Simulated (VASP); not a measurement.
# Band gap of SrWO4: cutoff, mesh and cell, part 2 of 2

Aim: test what besides the functional moves the gap of SrWO4. The starting structure is a computed structure from the Materials Project. The atoms were first relaxed with LDA in that cell, in a run that isn't shown, and the relaxed structure is the one below.

VASP 6.6.1.

Results so far: reference 4.294 eV.

## Step 3: Bands with cell and atoms relaxed by LDA

Level of this step: LDA; plane waves and PAW (W, Sr_sv, O) (VASP).

Against step 2 the input has another starting structure. The cell comes from a relaxation at this level, not shown (165.90 Å³).

Contents of INCAR:

```
SYSTEM = SrWO4
PREC = Accurate
ENCUT = 460
EDIFF = 1E-06
NELM = 100
ISMEAR = 0
SIGMA = 0.03
LREAL = .FALSE.
ALGO = Normal
GGA = CA
NBANDS = 68
LASPH = .TRUE.
LORBIT = 11
LWAVE = .FALSE.
LCHARG = .FALSE.
KPAR = 16
```

Contents of POSCAR:

```
SrWO4
1.0
   -2.6754550559      2.6754550513      5.7940540768
    2.6754550559     -2.6754550513      5.7940540768
    2.6754550513      2.6754550559     -5.7940540768
W Sr O
2 2 8
Direct
    0.5000000000      0.5000000000      0.0000000000
    0.2500000000      0.7500000000      0.5000000000
    0.0000000000      0.0000000000      0.0000000000
    0.7500000000      0.2500000000      0.5000000000
    0.3153660496      0.4304139270      0.4167876779
    0.1804139270      0.2636262492      0.6150478775
    0.6485783717      0.5653660496      0.3849521225
    0.0136262492      0.8985783717      0.5832123221
    0.7363737508      0.3514216283      0.9167876779
    0.1014216283      0.6846339504      0.1150478775
    0.5695860730      0.9863737508      0.8849521225
    0.4346339504      0.8195860730      0.0832123221
```

Contents of KPOINTS:

```
Automatic mesh
0
Gamma
6 6 6
0 0 0
```

Contents of KPOINTS_OPT:

```
Line mode
8
Line-mode
Reciprocal
  0.00000000   0.00000000   0.00000000 GAMMA
  0.00000000   0.00000000   0.50000000 X

  0.00000000   0.00000000   0.50000000 X
 -0.10661056   0.10661056   0.50000000 Y

 -0.10661056   0.10661056   0.50000000 Y
 -0.30330528   0.30330528   0.30330528 S

 -0.30330528   0.30330528   0.30330528 S
  0.00000000   0.00000000   0.00000000 GAMMA

  0.00000000   0.00000000   0.00000000 GAMMA
  0.50000000   0.50000000  -0.50000000 Z

  0.50000000   0.50000000  -0.50000000 Z
  0.30330528   0.69669472  -0.30330528 S1

  0.30330528   0.69669472  -0.30330528 S1
  0.00000000   0.50000000   0.00000000 N

  0.00000000   0.50000000   0.00000000 N
  0.25000000   0.25000000   0.25000000 P

  0.25000000   0.25000000   0.25000000 P
  0.50000000   0.50000000  -0.10661056 Y1

  0.50000000   0.50000000  -0.10661056 Y1
  0.50000000   0.50000000  -0.50000000 Z

  0.00000000   0.00000000   0.50000000 X
  0.25000000   0.25000000   0.25000000 P
```

The projector-augmented-wave data sets are W, Sr_sv and O (LDA family, release 64).

The run is started by

```console
> mpirun -np 16 vasp_std
```

What it wrote:

```text
[banner, memory and clock lines left out]
running   16 mpi-ranks, on    1 nodes
[...]
[... a notice as in an earlier step ...]

 LDA part: xc-table for (Slater(with rela. corr.)+CA(PZ))
 , standard interpolation
 POSCAR, INCAR and KPOINTS ok, starting setup
[...]
entering main loop
       N       E                     dE             d eps       ncg     rms          rms(c)
DAV:   1     0.407226733857E+03    0.40723E+03   -0.38186E+04  4896   0.103E+03
DAV:   2    -0.101407740922E+03   -0.50863E+03   -0.48562E+03  6020   0.273E+02
DAV:   3    -0.131583704249E+03   -0.30176E+02   -0.29917E+02  6400   0.623E+01
DAV:   4    -0.132297537963E+03   -0.71383E+00   -0.70990E+00  7236   0.756E+00
[...]
DAV:  15    -0.109828639138E+03    0.28463E-05   -0.58737E-06  5912   0.117E-02    0.343E-02
DAV:  16    -0.109828637536E+03    0.16019E-05   -0.17985E-06  4028   0.617E-03    0.315E-02
DAV:  17    -0.109828637094E+03    0.44128E-06   -0.90701E-07  2668   0.372E-03
   1 F= -.10982864E+03 E0= -.10982864E+03  d E =-.115657E-37
 Start KPOINTS_OPT (optional k-point list driver)
k-point batch [1-36\88]
       N       E                     dE             ncg
DAV:   1    -0.249345541534E+04   -0.48884E+05     4896
DAV:   2    -0.196438402547E+05   -0.17150E+05     5856
DAV:   3    -0.207319770186E+05   -0.10881E+04     6320
DAV:   4    -0.207605807614E+05   -0.28604E+02     7244
DAV:   5    -0.207609378958E+05   -0.35713E+00     6040
DAV:   6    -0.207609422647E+05   -0.43689E-02     6440
DAV:   7    -0.207609423891E+05   -0.12436E-03     6304
DAV:   8    -0.207609423923E+05   -0.31804E-05     4584
DAV:   9    -0.207609423925E+05   -0.27590E-06     3556
[...]
k-point batch [73-88\88]
       N       E                     dE             ncg
DAV:   1     0.360508219676E+05   -0.30096E+05     2176
DAV:   2     0.283377494927E+05   -0.77131E+04     2604
DAV:   3     0.278527288310E+05   -0.48502E+03     2784
DAV:   4     0.278400102967E+05   -0.12719E+02     3180
DAV:   5     0.278398651856E+05   -0.14511E+00     2668
DAV:   6     0.278398637228E+05   -0.14628E-02     2776
DAV:   7     0.278398636868E+05   -0.36013E-04     2764
DAV:   8     0.278398636854E+05   -0.14165E-05     1892
DAV:   9     0.278398636853E+05   -0.50801E-07     1452
```

It took 2.2 min on 16 MPI ranks of AMD EPYC 7R43, shared host; peak memory 10 GiB.

Parts of OUTCAR (step 3):

```text
  Total       -0.7221910     -0.7221910     -0.6934971     -0.0000000     -0.0000000      0.0000000
  in kB       -6.9746878     -6.9746878     -6.6975713     -0.0000001     -0.0000000      0.0000000
  external PRESSURE =      -6.8823156 kB  Pullay stress =       0.0000000 kB

 POSITION                                       TOTAL-FORCE (eV/Angst)
 -----------------------------------------------------------------------------------
      0.00000      0.00000      5.79405        -0.000000     -0.000000      0.000000
      2.67546      0.00000      2.89703        -0.000000     -0.000000     -0.000000
      0.00000      0.00000      0.00000        -0.000000     -0.000000      0.000000
     -0.00000      2.67546      2.89703        -0.000000     -0.000000     -0.000000
      1.42290      0.80729      1.90620         0.005132     -0.003150      0.005530
      1.86816      1.42290     -0.99083         0.003150      0.005132      0.005530
      0.80729      1.25255      4.80323        -0.003150     -0.005132      0.005530
      3.92801     -0.80729      1.90620        -0.005132      0.003150      0.005530
      1.42290      3.48275      0.99083         0.005132     -0.003150     -0.005530
      1.86816     -1.25255      3.88785         0.003150      0.005132     -0.005530
      3.48275      1.25255      3.88785        -0.003150     -0.005132     -0.005530
      1.25255     -0.80729      6.78488        -0.005132      0.003150     -0.005530
 -----------------------------------------------------------------------------------
    total drift:                               -0.000000      0.000000      0.000000

  FREE ENERGIE OF THE ION-ELECTRON SYSTEM (eV)
  ---------------------------------------------------
  free  energy   TOTEN  =      -109.8286370944 eV

  energy  without entropy=     -109.8286370944  energy(sigma->0) =     -109.82863709

[... 1 part as in an earlier step ...]

[... 2 further parts left out ...]
[key lines of the parts left out:]
E-fermi :   1.1530
```

With cell and atoms relaxed by LDA the gap is 4.279 eV, -0.016 eV from the reference.

## Step 4: Bands with no band path

Against step 2 the input has no band path (also changed: NBANDS).

INCAR, as its differences from that of step 3:

```diff
@@ -10,3 +10,3 @@
 GGA = CA
-NBANDS = 68
+NBANDS = 52
 LASPH = .TRUE.
```

Contents of POSCAR:

```
SrWO4
1.0
   -2.7201121709      2.7201121709      5.9699255756
    2.7201121709     -2.7201121709      5.9699255756
    2.7201121709      2.7201121709     -5.9699255756
W Sr O
2 2 8
Direct
    0.5000000000      0.5000000000      0.0000000000
    0.2500000000      0.7500000000      0.5000000000
    0.0000000000      0.0000000000      0.0000000000
    0.7500000000      0.2500000000      0.5000000000
    0.3090560493      0.4318048620      0.4067086559
    0.1818048620      0.2750962061      0.6227488127
    0.6523473934      0.5590560493      0.3772511873
    0.0250962061      0.9023473934      0.5932913441
    0.7249037939      0.3476526066      0.9067086559
    0.0976526066      0.6909439507      0.1227488127
    0.5681951380      0.9749037939      0.8772511873
    0.4409439507      0.8181951380      0.0932913441
```

KPOINTS is that of step 3.

The run is started by

```console
> mpirun -np 16 vasp_std
```

What it wrote:

```text
[... set-up lines as in an earlier step ...]
 entering main loop
       N       E                     dE             d eps       ncg     rms          rms(c)
DAV:   1     0.470736495512E+03    0.47074E+03   -0.39441E+04  3744   0.133E+03
DAV:   2    -0.938116580566E+02   -0.56455E+03   -0.54523E+03  4756   0.329E+02
DAV:   3    -0.130686623619E+03   -0.36875E+02   -0.36673E+02  5184   0.851E+01
DAV:   4    -0.131649147867E+03   -0.96252E+00   -0.96117E+00  5688   0.120E+01
[...]
DAV:  13    -0.109684364927E+03    0.15511E-04   -0.69980E-05  4432   0.466E-02    0.315E-02
DAV:  14    -0.109684366163E+03   -0.12368E-05   -0.97164E-06  4664   0.138E-02    0.111E-02
DAV:  15    -0.109684365762E+03    0.40161E-06   -0.14564E-06  2752   0.631E-03
   1 F= -.10968437E+03 E0= -.10968437E+03  d E =-.252905E-21
```

It took 58 s on 16 MPI ranks; peak memory 7.1 GiB.

OUTCAR, selected parts (step 4):

```text
  Total       -5.5304959     -5.5304959     -5.6273155     -0.0000000      0.0000000      0.0000000
  in kB      -50.1501365    -50.1501365    -51.0280899     -0.0000002      0.0000000      0.0000000
  external PRESSURE =     -50.4427876 kB  Pullay stress =       0.0000000 kB

 POSITION                                       TOTAL-FORCE (eV/Angst)
 -----------------------------------------------------------------------------------
      0.00000      0.00000      5.96993        -0.000000      0.000000      0.000000
      2.72011      0.00000      2.98496        -0.000000      0.000000      0.000000
      0.00000      0.00000      0.00000        -0.000000      0.000000      0.000000
      0.00000      2.72011      2.98496        -0.000000      0.000000      0.000000
      1.44018      0.77240      1.99486         0.000436     -0.006690     -0.006832
      1.94771      1.44018     -0.99010         0.006690      0.000436     -0.006832
      0.77240      1.27993      4.97983        -0.006690     -0.000436     -0.006832
      4.00004     -0.77240      1.99486        -0.000436      0.006690     -0.006832
      1.44018      3.49251      0.99010         0.000436     -0.006690      0.006832
      1.94771     -1.27993      3.97506         0.006690      0.000436      0.006832
      3.49251      1.27993      3.97506        -0.006690     -0.000436      0.006832
      1.27993     -0.77240      6.96002        -0.000436      0.006690      0.006832
 -----------------------------------------------------------------------------------
    total drift:                                0.000000     -0.000000      0.000000

  FREE ENERGIE OF THE ION-ELECTRON SYSTEM (eV)
  ---------------------------------------------------
  free  energy   TOTEN  =      -109.6843657617 eV

  energy  without entropy=     -109.6843657617  energy(sigma->0) =     -109.68436576

[... 1 part as in an earlier step ...]

[... 2 further parts left out ...]
[key lines of the parts left out:]
E-fermi :   0.6225
```

With no band path the gap is 4.294 eV, +0.000 eV from the reference, read on the mesh alone.

## Step 5: Bands with a cutoff of 640 eV

Against step 2 the input has ENCUT = 640.

INCAR, as its differences from that of step 4:

```diff
@@ -2,3 +2,3 @@
 PREC = Accurate
-ENCUT = 460
+ENCUT = 640
 EDIFF = 1E-06
@@ -10,3 +10,3 @@
 GGA = CA
-NBANDS = 52
+NBANDS = 68
 LASPH = .TRUE.
```

POSCAR is that of step 4.

KPOINTS is that of step 4.

Contents of KPOINTS_OPT:

```
Line mode
8
Line-mode
Reciprocal
  0.00000000   0.00000000   0.00000000 GAMMA
  0.00000000   0.00000000   0.50000000 X

  0.00000000   0.00000000   0.50000000 X
 -0.10380202   0.10380202   0.50000000 Y

 -0.10380202   0.10380202   0.50000000 Y
 -0.30190101   0.30190101   0.30190101 S

 -0.30190101   0.30190101   0.30190101 S
  0.00000000   0.00000000   0.00000000 GAMMA

  0.00000000   0.00000000   0.00000000 GAMMA
  0.50000000   0.50000000  -0.50000000 Z

  0.50000000   0.50000000  -0.50000000 Z
  0.30190101   0.69809899  -0.30190101 S1

  0.30190101   0.69809899  -0.30190101 S1
  0.00000000   0.50000000   0.00000000 N

  0.00000000   0.50000000   0.00000000 N
  0.25000000   0.25000000   0.25000000 P

  0.25000000   0.25000000   0.25000000 P
  0.50000000   0.50000000  -0.10380202 Y1

  0.50000000   0.50000000  -0.10380202 Y1
  0.50000000   0.50000000  -0.50000000 Z

  0.00000000   0.00000000   0.50000000 X
  0.25000000   0.25000000   0.25000000 P
```

The run is started by

```console
> mpirun -np 16 vasp_std
```

What it wrote:

```text
[... set-up lines as in an earlier step ...]
 entering main loop
       N       E                     dE             d eps       ncg     rms          rms(c)
DAV:   1     0.502643219216E+03    0.50264E+03   -0.45490E+04  4896   0.132E+03
DAV:   2    -0.921499258043E+02   -0.59479E+03   -0.56353E+03  5908   0.308E+02
DAV:   3    -0.130771105026E+03   -0.38621E+02   -0.38235E+02  6448   0.731E+01
DAV:   4    -0.131682758478E+03   -0.91165E+00   -0.90617E+00  7240   0.899E+00
[...]
DAV:  13    -0.109692238565E+03   -0.25640E-04   -0.22912E-05  6480   0.212E-02    0.990E-02
DAV:  14    -0.109692234273E+03    0.42918E-05   -0.15547E-05  6940   0.194E-02    0.253E-02
DAV:  15    -0.109692233384E+03    0.88935E-06   -0.40795E-06  5852   0.984E-03
   1 F= -.10969223E+03 E0= -.10969223E+03  d E =-.118234E-24
 Start KPOINTS_OPT (optional k-point list driver)
k-point batch [1-36\88]
       N       E                     dE             ncg
DAV:   1    -0.341442753346E+03   -0.54863E+05     4896
DAV:   2    -0.205652801116E+05   -0.20224E+05     5708
DAV:   3    -0.219624750689E+05   -0.13972E+04     6368
DAV:   4    -0.219977849817E+05   -0.35310E+02     7188
DAV:   5    -0.219983666157E+05   -0.58163E+00     6204
DAV:   6    -0.219983725464E+05   -0.59306E-02     6432
DAV:   7    -0.219983726317E+05   -0.85392E-04     6396
DAV:   8    -0.219983726331E+05   -0.13273E-05     4624
DAV:   9    -0.219983726332E+05   -0.15551E-06     3704
[...]
k-point batch [73-88\88]
       N       E                     dE             ncg
DAV:   1     0.418490370171E+05   -0.32638E+05     2176
DAV:   2     0.328217639615E+05   -0.90273E+04     2564
DAV:   3     0.322091598534E+05   -0.61260E+03     2828
DAV:   4     0.321936622830E+05   -0.15498E+02     3148
DAV:   5     0.321934132543E+05   -0.24903E+00     2740
DAV:   6     0.321934111207E+05   -0.21336E-02     2740
DAV:   7     0.321934110872E+05   -0.33431E-04     2768
DAV:   8     0.321934110866E+05   -0.62928E-06     1976
```

Run time: 4.5 min. Hardware: 16 MPI ranks; peak memory 15 GiB; 63 min of CPU time.

OUTCAR, selected parts (step 5):

```text
  Total       -5.0751179     -5.0751179     -5.1898081     -0.0000000      0.0000000      0.0000000
  in kB      -46.0208018    -46.0208018    -47.0608042     -0.0000001      0.0000000      0.0000000
  external PRESSURE =     -46.3674693 kB  Pullay stress =       0.0000000 kB

 POSITION                                       TOTAL-FORCE (eV/Angst)
 -----------------------------------------------------------------------------------
      0.00000      0.00000      5.96993        -0.000000     -0.000000     -0.000000
      2.72011      0.00000      2.98496        -0.000000     -0.000000     -0.000000
      0.00000      0.00000      0.00000        -0.000000     -0.000000     -0.000000
      0.00000      2.72011      2.98496        -0.000000     -0.000000     -0.000000
      1.44018      0.77240      1.99486         0.001380     -0.006120     -0.007180
      1.94771      1.44018     -0.99010         0.006120      0.001380     -0.007180
      0.77240      1.27993      4.97983        -0.006120     -0.001380     -0.007180
      4.00004     -0.77240      1.99486        -0.001380      0.006120     -0.007180
      1.44018      3.49251      0.99010         0.001380     -0.006120      0.007180
      1.94771     -1.27993      3.97506         0.006120      0.001380      0.007180
      3.49251      1.27993      3.97506        -0.006120     -0.001380      0.007180
      1.27993     -0.77240      6.96002        -0.001380      0.006120      0.007180
 -----------------------------------------------------------------------------------
    total drift:                               -0.000000     -0.000000      0.000000

  FREE ENERGIE OF THE ION-ELECTRON SYSTEM (eV)
  ---------------------------------------------------
  free  energy   TOTEN  =      -109.6922333835 eV

  energy  without entropy=     -109.6922333835  energy(sigma->0) =     -109.69223338

[... 1 part as in an earlier step ...]

[... 2 further parts left out ...]
[key lines of the parts left out:]
E-fermi :   0.6387
```

With a cutoff of 640 eV the gap is 4.295 eV, +0.001 eV from the reference.

## Step 6: Bands with an 8×8×8 mesh

Against step 2 the input has an 8×8×8 mesh.

INCAR, as its differences from that of step 5:

```diff
@@ -2,3 +2,3 @@
 PREC = Accurate
-ENCUT = 640
+ENCUT = 460
 EDIFF = 1E-06
```

POSCAR is that of step 5.

Contents of KPOINTS:

```
Automatic mesh
0
Gamma
8 8 8
0 0 0
```

KPOINTS_OPT is that of step 5.

The run is started by

```console
> mpirun -np 16 vasp_std
```

What it wrote:

```text
[... set-up lines as in an earlier step ...]
 entering main loop
       N       E                     dE             d eps       ncg     rms          rms(c)
DAV:   1     0.409743794741E+03    0.40974E+03   -0.37901E+04 10608   0.102E+03
DAV:   2    -0.100389274221E+03   -0.51013E+03   -0.48824E+03 13064   0.270E+02
DAV:   3    -0.130963038315E+03   -0.30574E+02   -0.30310E+02 13888   0.618E+01
DAV:   4    -0.131662896028E+03   -0.69986E+00   -0.69565E+00 15728   0.745E+00
[...]
DAV:  14    -0.109684282845E+03    0.49924E-05   -0.17325E-05 14832   0.205E-02    0.292E-02
DAV:  15    -0.109684281720E+03    0.11252E-05   -0.44452E-06 12608   0.101E-02    0.165E-02
DAV:  16    -0.109684281028E+03    0.69204E-06   -0.10741E-06  7800   0.493E-03
   1 F= -.10968428E+03 E0= -.10968428E+03  d E =-.124926E-33
 Start KPOINTS_OPT (optional k-point list driver)
k-point batch [1-78\88]
       N       E                     dE             ncg
DAV:   1    -0.787768991659E+04   -0.11930E+06    10608
DAV:   2    -0.451657194368E+05   -0.37288E+05    12640
DAV:   3    -0.475927597415E+05   -0.24270E+04    13728
DAV:   4    -0.476553824859E+05   -0.62623E+02    15636
DAV:   5    -0.476562578877E+05   -0.87540E+00    13240
DAV:   6    -0.476562667531E+05   -0.88655E-02    13872
DAV:   7    -0.476562669352E+05   -0.18207E-03    13776
DAV:   8    -0.476562669393E+05   -0.40753E-05     9856
DAV:   9    -0.476562669396E+05   -0.31148E-06     7720
k-point batch [79-88\88]
       N       E                     dE             ncg
DAV:   1     0.976146961966E+05   -0.18871E+05     1360
DAV:   2     0.928719366322E+05   -0.47428E+04     1620
DAV:   3     0.925615499020E+05   -0.31039E+03     1752
DAV:   4     0.925533597044E+05   -0.81902E+01     1976
DAV:   5     0.925532510752E+05   -0.10863E+00     1632
DAV:   6     0.925532495870E+05   -0.14882E-02     1704
DAV:   7     0.925532495713E+05   -0.15686E-04     1700
DAV:   8     0.925532495711E+05   -0.18152E-06     1164
```

It took 4.4 min on 16 MPI ranks; peak memory 17 GiB.

Parts of OUTCAR (step 6):

```text
  Total       -5.5446896     -5.5446896     -5.6422504     -0.0000000      0.0000000      0.0000000
  in kB      -50.2788443    -50.2788443    -51.1635184     -0.0000000      0.0000000      0.0000000
  external PRESSURE =     -50.5737357 kB  Pullay stress =       0.0000000 kB

 POSITION                                       TOTAL-FORCE (eV/Angst)
 -----------------------------------------------------------------------------------
      0.00000      0.00000      5.96993         0.000000     -0.000000      0.000000
      2.72011      0.00000      2.98496         0.000000     -0.000000      0.000000
      0.00000      0.00000      0.00000         0.000000     -0.000000      0.000000
      0.00000      2.72011      2.98496         0.000000     -0.000000      0.000000
      1.44018      0.77240      1.99486         0.000118     -0.006448     -0.007108
      1.94771      1.44018     -0.99010         0.006448      0.000118     -0.007108
      0.77240      1.27993      4.97983        -0.006448     -0.000118     -0.007108
      4.00004     -0.77240      1.99486        -0.000118      0.006448     -0.007108
      1.44018      3.49251      0.99010         0.000118     -0.006448      0.007108
      1.94771     -1.27993      3.97506         0.006448      0.000118      0.007108
      3.49251      1.27993      3.97506        -0.006448     -0.000118      0.007108
      1.27993     -0.77240      6.96002        -0.000118      0.006448      0.007108
 -----------------------------------------------------------------------------------
    total drift:                                0.000000     -0.000000      0.000000

  FREE ENERGIE OF THE ION-ELECTRON SYSTEM (eV)
  ---------------------------------------------------
  free  energy   TOTEN  =      -109.6842810278 eV

  energy  without entropy=     -109.6842810278  energy(sigma->0) =     -109.68428103

[... 1 part as in an earlier step ...]

[... 2 further parts left out ...]
[key lines of the parts left out:]
E-fermi :   0.6788
```

With an 8×8×8 mesh the gap is 4.294 eV, +0.000 eV from the reference.

## Step 7: Comparison

| run | gap (eV) | change (eV) | core minutes |
| --- | --- | --- | --- |
| reference | 4.294 | - | 49.6 |
| cell and atoms relaxed by LDA | 4.279 | -0.016 | 35.5 |
| no band path | 4.294 | 0.0 | 15.5 |
| a cutoff of 640 eV | 4.295 | 0.001 | 71.5 |
| an 8×8×8 mesh | 4.294 | 0.0 | 69.9 |

Core minutes are wall time times ranks of the run shown, on a shared host.

## Step 8: Summary of results

```yaml
reference_gap: 4.294 eV
gap_with_cell_and_atoms_relaxed_by_lda: 4.279 eV
gap_with_no_band_path: 4.294 eV
gap_with_a_cutoff_of_640_ev: 4.295 eV
gap_with_an_8x8x8_mesh: 4.294 eV
```

What this shows: Among the runs that read a gap along the path, the one with cell and atoms relaxed by LDA moves it most, by -0.016 eV. On finer settings it changes by +0.001 eV with a cutoff of 640 eV and +0.000 eV with an 8×8×8 mesh. The functional's own error isn't tested here. Further runs on this material are not shown.

[Lines on the potential files, build, host, timing and source positions are cut from VASP's logs without a mark.]

[Logs are printed without paths, hosts, clocks, repeated set-up lines and the standing remarks that a program may print on its own settings, such as how far it seeks lower states.]

[Hosts, paths, dates, database ids (printed as entryN), source tags and the programs' standing remarks are cut or masked in the printed files.]
